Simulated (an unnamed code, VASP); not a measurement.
## Two plane-wave programs on TiNb

INCAR

```
SYSTEM = TiNb
ALGO     = Normal         ! electronic algorithm
EDIFF    = 1E-6           ! SCF threshold, eV
ENCUT    = 500            ! plane-wave cutoff, eV
GGA      = PS             ! functional
GGA_COMPAT= .FALSE.      
ISIF     = 2              ! what is computed and relaxed
ISMEAR   = 0              ! smearing method
LASPH    = .TRUE.         ! aspherical terms in the spheres
LCHARG   = .FALSE.        ! write CHGCAR
LREAL    = .FALSE.        ! projectors in reciprocal space
LWAVE    = .FALSE.        ! write WAVECAR
NBANDS   = 20             ! bands
NELM     = 120            ! most SCF steps
PREC     = Accurate       ! precision mode
SIGMA    = 0.1            ! smearing width, eV
```

File KPOINTS:

```
k-points
0
G
  14 14 10
  0 0 0
```

File POSCAR:

```
TiNb
1.0
    3.0673426621      0.0000000000      0.0000000000
    0.0000000000      3.0673426621      0.0000000000
    0.0000000000      0.0000000000      4.1376133081
Nb Ti
1 1
Direct
    0.5000000000      0.5000000000      0.5000000000
    0.0000000000      0.0000000000      0.0000000000
```

Input for the unnamed code:

```yaml
crystal:
  lattice:
    - [3.0673426621, 0.0, 0.0]
    - [0.0, 3.0673426621, 0.0]
    - [0.0, 0.0, 4.1376133081]
  atoms:
    - { symbol: Nb, position: [0.5, 0.5, 0.5] }
    - { symbol: Ti, position: [0.0, 0.0, 0.0] }
basis:
  ecutwfc: 420
kpoints:
  mp_grid: { grid: [14, 14, 10] }
hamiltonian:
  xc: pbesol
scf:
  occupations: { method: gaussian, width: 0.1 }
output:
  forces: true
  stress: true
  eigenvalues: true
  write_density: true
  write_potential: true
  elf: true
  volumetric_format: npy
```

Alike in both runs: task single point; functional PBEsol; k mesh 14 × 14 × 10; occupations gaussian, width 0.1 eV; no spin polarisation.

|  | VASP | unnamed code |
| --- | --- | --- |
| version | VASP 6.6.1 | unnamed code |
| potentials or method | VASP PAW PBE potentials, release 64 (Nb_sv, Ti_sv), cutoff 500 eV | scalar-relativistic, plane waves, PAW |
| valence electrons in the cell | 25 | 25 |

The unnamed code gave:

| Item | Value |
| --- | --- |
| gap on the k mesh at the Fermi level (eV) | none |
| pressure (GPa) | -14.2 |
| traceless stress, the component that is largest in VASP (GPa) | -0.44 |

Problem. Estimate VASP's values.

Solution. gap on the k mesh at the Fermi level (eV): none; pressure (GPa): -14.4; traceless stress, the component that is largest in VASP (GPa): -0.41.

VASP's potentials were made for PBE, not for PBEsol. A gap of «none» marks a metal or a gap that the smearing closes. With one functional, cell and mesh, what is left measures potentials, basis and numerics.

Time and hardware:

- unnamed code: 8.1 s of wall time on 1 thread (processor not recorded), started by `dft run input.yaml --threads 1 --pin off --max-ram 1331MiB --backend cpu --events-out ev --progress --plain --runs-dir out`.

Each time is that of a single run on a host shared with other jobs, which can slow it. A run may also have computed things that aren't shown. The unnamed code was a development build. These times show the scale of the cost.
